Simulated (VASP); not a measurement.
# InPd: two structures compared in the RPA: caesium chloride and rocksalt

InPd, Pm-3m (no. 221), 2 atoms in the cell. PBE, RPA total energies; PAW potentials In_d_GW, Pd_GW (PBE set).

## Input

INCAR.step1:
```
SYSTEM = InPd
ISMEAR   = 0              ! smearing method
SIGMA    = 0.05           ! smearing width, eV
EDIFF    = 1E-7           ! SCF threshold, eV
PREC     = Accurate       ! precision mode
LASPH    = .TRUE.         ! aspherical terms in the spheres
LREAL    = .FALSE.        ! projectors in reciprocal space
LCHARG   = .FALSE.        ! write CHGCAR
ENCUT    = 472            ! plane-wave cutoff, eV
GGA      = PE             ! functional
IBRION   = 2              ! ionic algorithm
NSW      = 40             ! ionic steps
ISIF     = 3              ! what is computed and relaxed
EDIFFG   = -0.003         ! ionic threshold
LWAVE    = .FALSE.        ! write WAVECAR
```

INCAR.step3:
```
SYSTEM = InPd
ISMEAR   = 0              ! smearing method
SIGMA    = 0.05           ! smearing width, eV
EDIFF    = 1E-8           ! SCF threshold, eV
PREC     = Accurate       ! precision mode
LASPH    = .TRUE.         ! aspherical terms in the spheres
LREAL    = .FALSE.        ! projectors in reciprocal space
LCHARG   = .FALSE.        ! write CHGCAR
ENCUT    = 350            ! plane-wave cutoff, eV
GGA      = PE             ! functional
LWAVE    = .TRUE.         ! write WAVECAR
ALGO     = Normal         ! electronic algorithm
KPAR     = 4             
```

INCAR.step4, as INCAR.step3 but for:
```
- LWAVE = .TRUE.
- ALGO = Normal
+ ALGO = Eigenval
+ NELM = 1
+ LWAVE = .FALSE.
+ PRECFOCK = Fast
+ LHFCALC = .TRUE.
+ AEXX = 1.0
+ ALDAC = 0.0
+ AGGAC = 0.0
+ HFRCUT = -1
```

INCAR.step5:
```
SYSTEM = InPd
ISMEAR   = 0              ! smearing method
SIGMA    = 0.05           ! smearing width, eV
EDIFF    = 1E-8           ! SCF threshold, eV
PREC     = Accurate       ! precision mode
LASPH    = .TRUE.         ! aspherical terms in the spheres
LREAL    = .FALSE.        ! projectors in reciprocal space
LCHARG   = .FALSE.        ! write CHGCAR
ENCUT    = 350            ! plane-wave cutoff, eV
GGA      = PE             ! functional
ALGO     = ACFDT          ! electronic algorithm
NOMEGA   = 12             ! frequency points
LWAVE    = .FALSE.        ! write WAVECAR
PRECFOCK = Fast         
ESF_SPLINES= .TRUE.        
```

KPOINTS.step1:
```
k-points
0
Gamma
  10 10 10
```

KPOINTS.step2:
```
k-points
0
Gamma
  11 11 11
```

KPOINTS.step3:
```
k-points
0
Gamma
  7 7 7
```

KPOINTS.step5:
```
k-points
0
Gamma
  5 5 5
```

POSCAR.step1:
```
InPd
1.0
    3.2718847800      0.0000000000      0.0000000000
    0.0000000000      3.2718847800      0.0000000000
    0.0000000000      0.0000000000      3.2718847800
In Pd
1 1
Direct
    0.0000000000      0.0000000000      0.0000000000
    0.5000000000      0.5000000000      0.5000000000
```

POSCAR.step2:
```
InPd
1.0
    0.0000000000      2.6289603619      2.6289603619
    2.6289603619      0.0000000000      2.6289603619
    2.6289603619      2.6289603619      0.0000000000
In Pd
1 1
Direct
    0.0000000000      0.0000000000      0.0000000000
    0.5000000000      0.5000000000      0.5000000000
```

Commands (each step's output is kept before the next begins):
```
cat potpaw_PBE.64/In_d_GW/POTCAR potpaw_PBE.64/Pd_GW/POTCAR > POTCAR
cp INCAR.step1 INCAR
cp KPOINTS.step1 KPOINTS
cp POSCAR.step1 POSCAR
mpirun -np 4 vasp_std > vasp.out
cp CONTCAR CONTCAR.first
rm WAVECAR CHG
cp KPOINTS.step2 KPOINTS
cp POSCAR.step2 POSCAR
mpirun -np 4 vasp_std > vasp.out
cp CONTCAR CONTCAR.second
rm WAVECAR CHG
cp CONTCAR.first POSCAR
cp INCAR.step3 INCAR
cp KPOINTS.step3 KPOINTS
mpirun -np 4 vasp_std > vasp.out
cp CONTCAR.first POSCAR
cp INCAR.step4 INCAR
mpirun -np 4 vasp_std > vasp.out
rm WAVECAR CHG
cp CONTCAR.first POSCAR
cp INCAR.step5 INCAR
cp KPOINTS.step5 KPOINTS
mpirun -np 4 vasp_std > vasp.out
rm WAVECAR CHG
cp CONTCAR.second POSCAR
cp INCAR.step3 INCAR
cp KPOINTS.step3 KPOINTS
mpirun -np 4 vasp_std > vasp.out
cp CONTCAR.second POSCAR
cp INCAR.step4 INCAR
mpirun -np 4 vasp_std > vasp.out
rm WAVECAR CHG
cp CONTCAR.second POSCAR
cp INCAR.step5 INCAR
cp KPOINTS.step5 KPOINTS
mpirun -np 4 vasp_std > vasp.out
```

## Result

- RPA energy difference (meV/atom): 213.0

Energy of rocksalt less caesium chloride, each relaxed in PBE:

| Method | meV/atom |
|---|---|
| PBE | 230 |
| Exact exchange, no correlation | 231.5 |
| RPA | 213 |

Limits: The mesh is coarse for a metal, so differences of ten or twenty meV/atom between the methods mean little.

VASP 6.6.1 took 1766 s on 4 cores (Intel Xeon Platinum 8488C (Sapphire Rapids)), a shared host.
